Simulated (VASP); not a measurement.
**ZrO2: what moves the LDA gap besides the functional**

Aim: test what besides the functional moves the gap of ZrO2. The starting structure is a measured crystal structure from the Crystallography Open Database. Cell and atoms stay as given unless a step says otherwise.

Calculated with VASP 6.6.1; Kohn-Sham DFT with plane waves and PAW; LDA.

## (1) The starting structure

Symmetry: P4_2/nmc, No. 137, tetragonal system. Conventional cell: a = 3.596 Å, b = 3.596 Å, c = 5.177 Å, α = 90.00°, β = 90.00°, γ = 90.00°. Zr has 8 O at 2.08 to 2.37 Å nearest. Nearest to O lie 4 Zr at 2.08 to 2.37 Å. Farther neighbours and most contacts between anions are not listed.

## (2) Reference bands

File INCAR:

```
SYSTEM = ZrO2
PREC = Accurate
ENCUT = 460
EDIFF = 1E-06
NELM = 100
ISMEAR = 0
SIGMA = 0.03
LREAL = .FALSE.
ALGO = Normal
GGA = CA
NBANDS = 40
LORBIT = 11
LWAVE = .FALSE.
LCHARG = .FALSE.
KPAR = 4
LASPH = .TRUE.
```

File POSCAR:

```
ZrO2
1.0
    3.5961000000      0.0000000000      0.0000000000
    0.0000000000      3.5961000000      0.0000000000
    0.0000000000      0.0000000000      5.1770000000
Zr O
2 4
Direct
    0.5000000000      0.5000000000      0.5000000000
    0.0000000000      0.0000000000      0.0000000000
    0.5000000000      0.0000000000      0.7970000000
    0.5000000000      0.0000000000      0.2970000000
    0.0000000000      0.5000000000      0.7030000000
    0.0000000000      0.5000000000      0.2030000000
```

File KPOINTS:

```
Automatic mesh
0
Gamma
6 6 4
0 0 0
```

File KPOINTS_OPT:

```
Line mode
8
Line-mode
Reciprocal
  0.00000000   0.00000000   0.00000000 GAMMA
  0.00000000   0.50000000   0.00000000 X

  0.00000000   0.50000000   0.00000000 X
  0.50000000   0.50000000   0.00000000 M

  0.50000000   0.50000000   0.00000000 M
  0.00000000   0.00000000   0.00000000 GAMMA

  0.00000000   0.00000000   0.00000000 GAMMA
  0.00000000   0.00000000   0.50000000 Z

  0.00000000   0.00000000   0.50000000 Z
  0.00000000   0.50000000   0.50000000 R

  0.00000000   0.50000000   0.50000000 R
  0.50000000   0.50000000   0.50000000 A

  0.50000000   0.50000000   0.50000000 A
  0.00000000   0.00000000   0.50000000 Z

  0.00000000   0.50000000   0.00000000 X
  0.00000000   0.50000000   0.50000000 R

  0.50000000   0.50000000   0.00000000 M
  0.50000000   0.50000000   0.50000000 A
```

Potentials, in the order of the species: Zr_sv and O (LDA family, release 64).

The run is started by

```sh
mpirun -np 4 vasp_std
```

Log:

```text
[banner, memory and clock lines left out]
running    4 mpi-ranks, on    1 nodes
 distrk:  each k-point on    1 cores,    4 groups
 distr:  one band on    1 cores,    1 groups

 POSCAR found type information on POSCAR ZrO
 POSCAR found :  2 types and       6 ions
 LDA part: xc-table for (Slater(with rela. corr.)+CA(PZ))
 , standard interpolation
 POSCAR, INCAR and KPOINTS ok, starting setup
 FFT: planning ... GRIDC
 FFT: planning ... GRID_SOFT
 FFT: planning ... GRID
 WAVECAR not read
 entering main loop
       N       E                     dE             d eps       ncg     rms          rms(c)
DAV:   1     0.365115097646E+03    0.36512E+03   -0.24692E+04  2400   0.112E+03
DAV:   2    -0.494755850539E+02   -0.41459E+03   -0.39183E+03  2720   0.340E+02
DAV:   3    -0.737107917768E+02   -0.24235E+02   -0.23996E+02  3528   0.757E+01
DAV:   4    -0.747524318212E+02   -0.10416E+01   -0.10385E+01  3360   0.123E+01
DAV:   5    -0.747626346690E+02   -0.10203E-01   -0.10202E-01  3040   0.130E+00    0.368E+01
DAV:   6    -0.631377073257E+02    0.11625E+02   -0.26922E+01  2800   0.369E+01    0.123E+01
DAV:   7    -0.629342422889E+02    0.20347E+00   -0.22936E+00  2888   0.827E+00    0.110E+01
DAV:   8    -0.629777950503E+02   -0.43553E-01   -0.13977E+00  2720   0.723E+00    0.102E+01
DAV:   9    -0.627970584304E+02    0.18074E+00   -0.43285E-01  2688   0.394E+00    0.436E-01
DAV:  10    -0.627979057768E+02   -0.84735E-03   -0.14461E-02  2880   0.821E-01    0.892E-01
DAV:  11    -0.627967397753E+02    0.11660E-02   -0.32587E-03  2768   0.413E-01    0.750E-02
DAV:  12    -0.627967318975E+02    0.78778E-05   -0.96061E-05  2952   0.526E-02    0.439E-02
DAV:  13    -0.627967332394E+02   -0.13419E-05   -0.88691E-06  3112   0.184E-02    0.430E-03
DAV:  14    -0.627967331408E+02    0.98620E-07   -0.86272E-07  1848   0.654E-03
   1 F= -.62796733E+02 E0= -.62796733E+02  d E =-.282937E-31
 Start KPOINTS_OPT (optional k-point list driver)
k-point batch [1-30\72]
       N       E                     dE             ncg
DAV:   1     0.140637195498E+04   -0.24461E+05     2400
DAV:   2    -0.105692244751E+05   -0.11976E+05     2792
DAV:   3    -0.112816191377E+05   -0.71239E+03     3680
DAV:   4    -0.113114330180E+05   -0.29814E+02     3184
DAV:   5    -0.113119509193E+05   -0.51790E+00     3168
DAV:   6    -0.113119543636E+05   -0.34443E-02     2992
DAV:   7    -0.113119544307E+05   -0.67105E-04     3024
DAV:   8    -0.113119544322E+05   -0.14712E-05     1864
DAV:   9    -0.113119544323E+05   -0.98229E-07     1784
[...]
k-point batch [61-72\72]
       N       E                     dE             ncg
DAV:   1     0.258913261335E+05   -0.19191E+05      960
DAV:   2     0.210637298545E+05   -0.48276E+04     1128
DAV:   3     0.207732997756E+05   -0.29043E+03     1456
DAV:   4     0.207622439092E+05   -0.11056E+02     1304
DAV:   5     0.207620359329E+05   -0.20798E+00     1200
DAV:   6     0.207620347145E+05   -0.12183E-02     1160
DAV:   7     0.207620346882E+05   -0.26316E-04     1168
DAV:   8     0.207620346876E+05   -0.58403E-06      856
```

Elapsed: 21 s, on 4 MPI ranks of AMD EPYC 9R45, shared host; peak memory 0.76 GiB.

The logs omit lines about the potential files and the build; timing stands in the text.

From OUTCAR (step 2):

```text
ion  position               nearest neighbor table
   1  0.500  0.500  0.500-   4 2.08   5 2.08   4 2.08   5 2.08   3 2.37   3 2.37   6 2.37   6 2.37
                             2 3.63   2 3.63   2 3.63   2 3.63   2 3.63   2 3.63   2 3.63   2 3.63
   2  0.000  0.000  0.000-   3 2.08   6 2.08   6 2.08   3 2.08   5 2.37   5 2.37   4 2.37   4 2.37
                             1 3.63   1 3.63   1 3.63   1 3.63   1 3.63   1 3.63   1 3.63   1 3.63
   3  0.500  0.000  0.797-   2 2.08   2 2.08   1 2.37   1 2.37
   4  0.500  0.000  0.297-   1 2.08   1 2.08   2 2.37   2 2.37
   5  0.000  0.500  0.703-   1 2.08   1 2.08   2 2.37   2 2.37
   6  0.000  0.500  0.203-   2 2.08   2 2.08   1 2.37   1 2.37

  LATTYP: Found a simple tetragonal cell.
 ALAT       =     3.5961000000
 C/A-ratio  =     1.4396151386

 Subroutine GETGRP returns: Found 16 space group operations
 (whereof  8 operations were pure point group operations)

The static configuration has the point symmetry D_2d.
 The point group associated with its full space group is D_4h.

 Found     30 irreducible k-points:

   k-points           NKPTS =     30   k-points in BZ     NKDIM =     30   number of bands    NBANDS=     40

   dimension x,y,z NGX =    28 NGY =   28 NGZ =   36
   dimension x,y,z NGXF=    56 NGYF=   56 NGZF=   72

   ENCUT  =  460.0 eV  33.81 Ry    5.81 a.u.   6.29  6.29  9.05*2*pi/ulx,y,z

   NELECT =      48.0000    total number of electrons

 k-points in reciprocal lattice and weights: Automatic mesh
   0.00000000  0.00000000  0.00000000       0.007
   0.16666667  0.00000000  0.00000000       0.028
   0.33333333  0.00000000  0.00000000       0.028
   0.50000000  0.00000000  0.00000000       0.014
   0.16666667  0.16666667  0.00000000       0.028
   0.33333333  0.16666667  0.00000000       0.056
   0.50000000  0.16666667  0.00000000       0.028
   0.33333333  0.33333333  0.00000000       0.028
   0.50000000  0.33333333  0.00000000       0.028
[...]
0.50000000  0.33333333  0.50000000       0.028
   0.50000000  0.50000000  0.50000000       0.007

 average (electrostatic) potential at core
       1 -75.7797       2 -75.7797       3 -68.0217       4 -68.0217       5 -68.0217
       6 -68.0217

 E-fermi :   6.4099

 k-point     1 :       0.0000    0.0000    0.0000
  band No.  band energies     occupation
    ...
     20       4.8967      2.00000
     21       5.6090      2.00000
     22       6.0509      2.00000
     23       6.0509      2.00000
     24       6.0660      2.00000
     25      10.0710      0.00000
     26      10.5694      0.00000
     27      11.2083      0.00000
     28      11.3675      0.00000
     29      12.7907      0.00000
    ...

 k-point     2 :       0.1667    0.0000    0.0000
  band No.  band energies     occupation
    ...
     20       4.7865      2.00000
     21       5.5011      2.00000
     22       5.5411      2.00000
     23       5.9830      2.00000
     24       6.1225      2.00000
     25      10.5280      0.00000
     26      10.7349      0.00000
     27      11.0727      0.00000
     28      11.3954      0.00000
     29      12.9413      0.00000
    ...

 k-point     3 :       0.3333    0.0000    0.0000
  band No.  band energies     occupation
    ...
     20       4.2307      2.00000
     21       4.6610      2.00000
     22       5.3734      2.00000
     23       5.9344      2.00000
     24       6.1623      2.00000
     25      10.6746      0.00000
     26      10.7258      0.00000
     27      11.1942      0.00000
     28      11.4661      0.00000
     29      12.8298      0.00000
    ...

  Total       -3.2198019     -3.2198019     -2.8854926      0.0000000      0.0000000      0.0000000
  in kB      -77.0545070    -77.0545070    -69.0540037      0.0000000      0.0000000      0.0000000
  external PRESSURE =     -74.3876726 kB  Pullay stress =       0.0000000 kB

  energy-cutoff  :      460.00
  volume of cell :       66.95
      direct lattice vectors                 reciprocal lattice vectors
     3.596100000  0.000000000  0.000000000     0.278079030  0.000000000  0.000000000
     0.000000000  3.596100000  0.000000000     0.000000000  0.278079030  0.000000000
     0.000000000  0.000000000  5.177000000     0.000000000  0.000000000  0.193162063

 POSITION                                       TOTAL-FORCE (eV/Angst)
 -----------------------------------------------------------------------------------
      1.79805      1.79805      2.58850        -0.000000     -0.000000      0.000000
      0.00000      0.00000      0.00000        -0.000000      0.000000      0.000000
      1.79805      0.00000      4.12607         0.000000      0.000000      0.049873
      1.79805      0.00000      1.53757        -0.000000      0.000000      0.049873
      0.00000      1.79805      3.63943        -0.000000     -0.000000     -0.049873
      0.00000      1.79805      1.05093         0.000000      0.000000     -0.049873
 -----------------------------------------------------------------------------------
    total drift:                                0.000000      0.000000      0.000000

  FREE ENERGIE OF THE ION-ELECTRON SYSTEM (eV)
  ---------------------------------------------------
  free  energy   TOTEN  =       -62.7967331408 eV

  energy  without entropy=      -62.7967331408  energy(sigma->0) =      -62.79673314

 total charge
# of ion       s       p       d       tot
------------------------------------------
    1        2.181   6.052   1.395   9.629
    2        2.181   6.052   1.395   9.629
    3        1.561   3.516   0.000   5.077
    4        1.561   3.516   0.000   5.077
    5        1.561   3.516   0.000   5.077
    6        1.561   3.516   0.000   5.077
--------------------------------------------------
tot         10.607  26.169   2.790  39.566

[... 3 further parts left out ...]
```

At this level the cell is under a tension of 7.4 GPa, so at these settings it is away from equilibrium.

The reference gap is 3.887 eV.

## (3) Bands with cell and atoms relaxed by LDA

Against step 2 the input has another starting structure. The cell comes from a relaxation at this level, not shown (64.84 Å³).

INCAR is that of step 2.

File POSCAR:

```
ZrO2
1.0
    3.5614612261      0.0000000000      0.0000000000
    0.0000000000      3.5614612261      0.0000000000
    0.0000000000      0.0000000000      5.1120225078
Zr O
2 4
Direct
    0.5000000000      0.5000000000      0.5000000000
    0.0000000000      0.0000000000      0.0000000000
    0.5000000000      0.0000000000      0.7919308834
    0.5000000000      0.0000000000      0.2919308834
    0.0000000000      0.5000000000      0.7080691166
    0.0000000000      0.5000000000      0.2080691166
```

KPOINTS is that of step 2.

KPOINTS_OPT is that of step 2.

The run is started by

```sh
mpirun -np 4 vasp_std
```

Log:

```text
[... set-up lines as in an earlier step ...]
 entering main loop
       N       E                     dE             d eps       ncg     rms          rms(c)
DAV:   1     0.368166742961E+03    0.36817E+03   -0.24587E+04  2400   0.113E+03
DAV:   2    -0.498023788294E+02   -0.41797E+03   -0.39622E+03  2784   0.343E+02
DAV:   3    -0.737279619364E+02   -0.23926E+02   -0.23697E+02  3544   0.758E+01
DAV:   4    -0.747346347823E+02   -0.10067E+01   -0.10034E+01  3312   0.123E+01
[...]
DAV:  11    -0.628356086984E+02    0.91618E-03   -0.25247E-03  2728   0.376E-01    0.863E-02
DAV:  12    -0.628355988989E+02    0.97996E-05   -0.79367E-05  2960   0.493E-02    0.584E-02
DAV:  13    -0.628355994986E+02   -0.59976E-06   -0.85172E-06  3040   0.193E-02
   1 F= -.62835599E+02 E0= -.62835599E+02  d E =-.743091E-12
 Start KPOINTS_OPT (optional k-point list driver)
k-point batch [1-30\72]
       N       E                     dE             ncg
DAV:   1     0.206188585366E+04   -0.24037E+05     2400
DAV:   2    -0.100264108822E+05   -0.12088E+05     2792
DAV:   3    -0.107521603273E+05   -0.72575E+03     3712
DAV:   4    -0.107808069862E+05   -0.28647E+02     3120
DAV:   5    -0.107813209366E+05   -0.51395E+00     3232
DAV:   6    -0.107813245416E+05   -0.36050E-02     2984
DAV:   7    -0.107813245782E+05   -0.36607E-04     3160
DAV:   8    -0.107813245784E+05   -0.23695E-06     1800
[...]
k-point batch [61-72\72]
       N       E                     dE             ncg
DAV:   1     0.268089357215E+05   -0.19616E+05      960
DAV:   2     0.219966567698E+05   -0.48123E+04     1136
DAV:   3     0.217074721788E+05   -0.28918E+03     1456
DAV:   4     0.216964538649E+05   -0.11018E+02     1336
DAV:   5     0.216962594241E+05   -0.19444E+00     1168
DAV:   6     0.216962580793E+05   -0.13447E-02     1208
DAV:   7     0.216962580518E+05   -0.27513E-04     1168
DAV:   8     0.216962580512E+05   -0.56097E-06      832
```

Run time: 21 s. Hardware: 4 MPI ranks; peak memory 0.75 GiB; 79 s of CPU time.

Parts of OUTCAR (step 3):

```text
  Total       -0.3058411     -0.3058411     -0.2939010      0.0000000      0.0000000      0.0000000
  in kB       -7.5571362     -7.5571362     -7.2621031      0.0000000      0.0000000      0.0000000
  external PRESSURE =      -7.4587918 kB  Pullay stress =       0.0000000 kB

 POSITION                                       TOTAL-FORCE (eV/Angst)
 -----------------------------------------------------------------------------------
      1.78073      1.78073      2.55601         0.000000      0.000000      0.000000
      0.00000      0.00000      0.00000         0.000000      0.000000      0.000000
      1.78073      0.00000      4.04837        -0.000000     -0.000000      0.001516
      1.78073      0.00000      1.49236         0.000000      0.000000      0.001516
      0.00000      1.78073      3.61967         0.000000      0.000000     -0.001516
      0.00000      1.78073      1.06365         0.000000      0.000000     -0.001516
 -----------------------------------------------------------------------------------
    total drift:                                0.000000      0.000000      0.000000

  FREE ENERGIE OF THE ION-ELECTRON SYSTEM (eV)
  ---------------------------------------------------
  free  energy   TOTEN  =       -62.8355994986 eV

  energy  without entropy=      -62.8355994986  energy(sigma->0) =      -62.83559950

[... 1 part as in an earlier step ...]

[... 2 further parts left out ...]
[key lines of the parts left out:]
E-fermi :   6.7035
```

With cell and atoms relaxed by LDA the gap is 3.934 eV, +0.047 eV from the reference.

## (4) Bands with no band path

Against step 2 the input has no band path (also changed: NBANDS).

Changes to INCAR since step 3:

```diff
@@ -10,3 +10,3 @@
 GGA = CA
-NBANDS = 40
+NBANDS = 30
 LORBIT = 11
```

File POSCAR:

```
ZrO2
1.0
    3.5961000000      0.0000000000      0.0000000000
    0.0000000000      3.5961000000      0.0000000000
    0.0000000000      0.0000000000      5.1770000000
Zr O
2 4
Direct
    0.5000000000      0.5000000000      0.5000000000
    0.0000000000      0.0000000000      0.0000000000
    0.5000000000      0.0000000000      0.7970000000
    0.5000000000      0.0000000000      0.2970000000
    0.0000000000      0.5000000000      0.7030000000
    0.0000000000      0.5000000000      0.2030000000
```

KPOINTS is that of step 3.

The run is started by

```sh
mpirun -np 4 vasp_std
```

Log:

```text
[... set-up lines as in an earlier step ...]
 entering main loop
       N       E                     dE             d eps       ncg     rms          rms(c)
DAV:   1     0.403856144576E+03    0.40386E+03   -0.25979E+04  1800   0.150E+03
DAV:   2    -0.483863457279E+02   -0.45224E+03   -0.43843E+03  2424   0.423E+02
DAV:   3    -0.734527823657E+02   -0.25066E+02   -0.24963E+02  2634   0.945E+01
DAV:   4    -0.747367398036E+02   -0.12840E+01   -0.12825E+01  2646   0.170E+01
[...]
DAV:  12    -0.627967307266E+02    0.14362E-03   -0.60464E-04  2072   0.162E-01    0.181E-02
DAV:  13    -0.627967330081E+02   -0.22815E-05   -0.34754E-05  2386   0.390E-02    0.788E-03
DAV:  14    -0.627967330569E+02   -0.48893E-07   -0.49238E-07  1296   0.470E-03
   1 F= -.62796733E+02 E0= -.62796733E+02  d E =-.159307E-19
```

Wall time 7.8 s (4 MPI ranks); peak memory 0.59 GiB; 29 s of CPU time.

From OUTCAR (step 4):

```text
  Total       -3.2253325     -3.2253325     -2.8908350      0.0000000      0.0000000      0.0000000
  in kB      -77.1868640    -77.1868640    -69.1818560      0.0000000      0.0000000      0.0000000
  external PRESSURE =     -74.5185280 kB  Pullay stress =       0.0000000 kB

 POSITION                                       TOTAL-FORCE (eV/Angst)
 -----------------------------------------------------------------------------------
      1.79805      1.79805      2.58850        -0.000000     -0.000000      0.000000
      0.00000      0.00000      0.00000        -0.000000      0.000000      0.000000
      1.79805      0.00000      4.12607         0.000000      0.000000      0.049992
      1.79805      0.00000      1.53757        -0.000000      0.000000      0.049992
      0.00000      1.79805      3.63943        -0.000000     -0.000000     -0.049992
      0.00000      1.79805      1.05093        -0.000000      0.000000     -0.049992
 -----------------------------------------------------------------------------------
    total drift:                                0.000000      0.000000      0.000000

  FREE ENERGIE OF THE ION-ELECTRON SYSTEM (eV)
  ---------------------------------------------------
  free  energy   TOTEN  =       -62.7967330569 eV

  energy  without entropy=      -62.7967330569  energy(sigma->0) =      -62.79673306

[... 1 part as in an earlier step ...]

[... 2 further parts left out ...]
[key lines of the parts left out:]
E-fermi :   6.3533
```

With no band path the gap is 3.903 eV, +0.015 eV from the reference, read on the mesh alone.

(Continued in part 2 of 2.)

[Lines on the potential files, build, host, timing and source positions are cut from VASP's logs without a mark.]

[Logs are printed without paths, hosts, clocks, repeated set-up lines and the standing remarks that a program may print on its own settings, such as how far it seeks lower states.]

[Hosts, paths, dates, database ids (printed as entryN), source tags and the programs' standing remarks are cut or masked in the printed files.]
